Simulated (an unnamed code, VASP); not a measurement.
# CdCu2GeSe4 in two plane-wave programs, part 3 of 3

Aim: how closely do two programs agree when they are given the same cell, functional and k mesh?

VASP 6.6.1 and the unnamed code.

So far. Step 5 (VASP: band structure, r2SCAN): The run ends at a pressure of 0.82 GPa, with forces up to 0.23 eV/Å. Step 8 (VASP: band structure, LDA, DFT+U): The run ends at a pressure of -2.70 GPa, with forces up to 0.31 eV/Å.

## Step 9: unnamed code: band structure, LDA, DFT+U

Level of this step: the unnamed code beside VASP: Kohn-Sham DFT, plane waves, LDA, DFT+U (unnamed code).

The same cell, functional (in two slightly different forms), mesh and smearing now go to the unnamed code, which takes its cutoff from its data sets.

The cell is taken from a series of VASP runs on this material, whose earlier steps may have relaxed, scaled or displaced it; both programs get it as it stands.

Input file input.yaml:

```yaml
crystal:
  lattice:
    - [-2.8741, 2.8741, 5.52665]
    - [2.8741, -2.8741, 5.52665]
    - [2.8741, 2.8741, -5.52665]
  atoms:
    - { symbol: Cd, position: [0.0, 0.0, 0.0] }
    - { symbol: Se, position: [0.1368, 0.5958, 0.0] }
    - { symbol: Se, position: [0.8632, 0.8632, 0.459] }
    - { symbol: Se, position: [0.5958, 0.1368, 0.0] }
    - { symbol: Se, position: [0.4042, 0.4042, 0.541] }
    - { symbol: Ge, position: [0.5, 0.5, 0.0] }
    - { symbol: Cu, position: [0.75, 0.25, 0.5] }
    - { symbol: Cu, position: [0.25, 0.75, 0.5] }
hamiltonian:
  xc: lda
  pseudopotentials: { kind: paw }
  hubbard: { sites: [{ species: Cu, l: d, u_eff: 7.0 }] }
kpoints:
  mp_grid: { grid: [6, 6, 6] }
  band_path:
    path:
      - [0.0, 0.0, 0.0]
      - [0.0, 0.0, 0.21429]
      - [0.0, 0.0, 0.42857]
      - [-0.01932, 0.01932, 0.5]
      - [-0.07727, 0.07727, 0.5]
      - [-0.13522, 0.13522, 0.5]
      - [-0.18733, 0.18733, 0.44789]
      - [-0.2655, 0.2655, 0.36972]
      - [-0.31761, 0.31761, 0.31761]
      - [-0.18149, 0.18149, 0.18149]
      - [-0.04537, 0.04537, 0.04537]
      - [0.07143, 0.07143, -0.07143]
      - [0.28571, 0.28571, -0.28571]
      - [0.5, 0.5, -0.5]
      - [0.44789, 0.55211, -0.44789]
      - [0.36972, 0.63028, -0.36972]
      - [0.31761, 0.68239, -0.31761]
      - [0.18149, 0.60422, -0.18149]
      - [0.04537, 0.52606, -0.04537]
      - [0.03571, 0.46429, 0.03571]
      - [0.14286, 0.35714, 0.14286]
      - [0.25, 0.25, 0.25]
      - [0.32143, 0.32143, 0.13994]
      - [0.42857, 0.42857, -0.02516]
      - [0.5, 0.5, -0.13522]
      - [0.5, 0.5, -0.29156]
      - [0.5, 0.5, -0.44789]
      - [0.03571, 0.03571, 0.46429]
      - [0.14286, 0.14286, 0.35714]
      - [0.25, 0.25, 0.25]
    npoints: 1
scf:
  occupations: { method: gaussian, width: 0.03 }
  n_extra_bands: 10
output:
  forces: true
  stress: true
  eigenvalues: true
  write_density: true
  write_potential: true
  elf: true
  volumetric_format: npy
```

The run is started by

```console
dft run input.yaml --threads 4 --pin off --max-ram 9216MiB --backend cpu --events-out ev --progress --plain --runs-dir out
```

Numbers of over 12 decimals in the logs are rounded to 6 here.

What it wrote:

```text
Cd: projections on atomic orbitals take those of the free atom [Ar 3d10] 4s2 4p6 4d10 5s2, of charge +0.00 (hamiltonian.pseudopotentials.projection_atoms); the dataset's partial waves leave at most 1.3e-5 of an orbital's norm unspanned inside its sphere
[...]
k-point 0: bands = [... 64 lower, 5.8812, 8.0876, 8.0912, 8.0912, 8.4199, 10.3650, 11.4625, 11.6603, ... 6 higher]
  k-point 1: bands = [... 64 lower, 6.6190, 6.7514, 7.6099, 8.0012, 9.4662, 10.9072, 11.2189, 12.0245, ... 6 higher]
  k-point 2: bands = [... 64 lower, 6.6952, 6.6991, 7.4042, 7.7398, 9.6449, 10.6978, 11.5587, 12.0330, ... 6 higher]
  k-point 29: bands = [... 64 lower, 6.4240, 6.5739, 7.1194, 7.1194, 9.9170, 10.6733, 10.6733, 10.8742, ... 6 higher]
Occupation matrices written to <dir>
[key lines of the parts left out:]
SCF converged after 11 iterations
Free energy (F): -46979.478722 eV
Fermi energy:    8.256651 eV
P = ⅓ Tr σ = -2.0476 GPa (-20.476 kbar)
```

Wall time 24 s (4 threads of Arm Neoverse V2, shared host); peak memory 1.2 GiB.

## Step 10: Side by side

What differs besides the data sets and the points named for the pairs above, as far as they apply: U acts on the PAW sphere in VASP and on atomic orbitals in the unnamed code, so only states and trends compare. Total energies have different zeros and are not compared.

Compared:

```
                     quantity  unnamed  VASP  difference
               pressure (GPa)   -2.05  -2.70       +0.65
gap over the path points (eV)   0.329  0.283      +0.045
```

Forces (eV/Å; atoms numbered as in POSCAR):

```
atom        unnamed x, y, z           VASP x, y, z
 Cd1    0.000, 0.000, 0.000    0.000, 0.000, 0.000
 Se2  0.114, -0.114, -0.039  0.116, -0.116, -0.259
 Se3    0.114, 0.114, 0.039    0.116, 0.116, 0.259
 Se4  -0.114, 0.114, -0.039  -0.116, 0.116, -0.259
 Se5  -0.114, -0.114, 0.039  -0.116, -0.116, 0.259
 Ge6    0.000, 0.000, 0.000    0.000, 0.000, 0.000
 Cu7    0.000, 0.000, 0.000    0.000, 0.000, 0.000
 Cu8    0.000, 0.000, 0.000    0.000, 0.000, 0.000
```

Levels at points of the path, from each program's valence-band top (eV; 4 filled, then empty):

```
k (reciprocal lattice)                                 unnamed                                    VASP
     0.000 0.000 0.000     -2.21 0.00 0.00 0.00 0.33 2.27 3.37    -2.09 -0.02 0.00 0.00 0.28 2.11 3.30
     0.000 0.000 0.214  -1.73 -1.22 -0.75 -0.15 1.55 2.87 3.27  -1.60 -1.17 -0.74 -0.13 1.47 2.75 3.19
     0.000 0.000 0.429  -1.39 -0.79 -0.53 -0.39 1.11 2.45 3.02  -1.39 -0.69 -0.44 -0.37 1.02 2.35 3.01
    -0.019 0.019 0.500  -1.24 -0.72 -0.45 -0.36 0.90 2.44 2.86  -1.27 -0.63 -0.37 -0.34 0.81 2.35 2.86
    -0.077 0.077 0.500  -1.26 -0.84 -0.49 -0.47 1.03 2.61 2.93  -1.29 -0.74 -0.46 -0.42 0.95 2.52 2.92
    -0.135 0.135 0.500  -1.30 -1.07 -0.65 -0.56 1.27 2.85 3.04  -1.33 -0.95 -0.63 -0.48 1.19 2.75 3.02
    -0.187 0.187 0.448  -1.40 -1.29 -0.80 -0.60 1.58 3.00 3.12  -1.38 -1.17 -0.76 -0.55 1.49 2.89 3.07
    -0.266 0.266 0.370  -1.74 -1.54 -0.95 -0.55 1.94 2.95 3.29  -1.66 -1.42 -0.89 -0.53 1.83 2.85 3.18
    -0.318 0.318 0.318  -1.84 -1.57 -0.97 -0.53 1.98 2.87 3.48  -1.78 -1.45 -0.92 -0.52 1.87 2.77 3.40
    -0.181 0.181 0.181  -1.49 -1.19 -0.94 -0.60 1.91 3.00 3.63  -1.38 -1.12 -0.91 -0.59 1.83 2.93 3.51
```

The forces differ by 90 meV/Å r.m.s., which is 71.8 % of the r.m.s. force of 0.13 eV/Å (both taken over all components). Among the levels compared at these points, filled levels agree within 150 meV and empty ones within 167 meV.

## Step 11: What came out

```json
{"r.m.s. difference of levels near the Fermi level (band structure, LDA)": "9.2 meV", "r.m.s. force difference (band structure, LDA)": "4.2 % of the r.m.s. force", "difference in gap over the path points (band structure, r2SCAN)": "0.0051 eV", "r.m.s. force difference (band structure, r2SCAN)": "8.4 meV/Å", "difference in gap over the path points (band structure, LDA, DFT+U)": "0.045 eV", "r.m.s. force difference (band structure, LDA, DFT+U)": "90 meV/Å", "difference in pressure (band structure, LDA, DFT+U)": "0.65 GPa"}
```

What this shows: The r.m.s. force difference is 90 meV/Å (band structure, LDA, DFT+U). 1 further run of this series is not shown here. How closely two codes agree says nothing of how well the functional describes the real material.

[Lines on the potential files, build, host, timing and source positions are cut from VASP's logs without a mark.]

[Logs are printed without paths, hosts, clocks, repeated set-up lines and the standing remarks that a program may print on its own settings, such as how far it seeks lower states.]

[Hosts, paths, dates, database ids (printed as entryN), source tags and the programs' standing remarks are cut or masked in the printed files.]
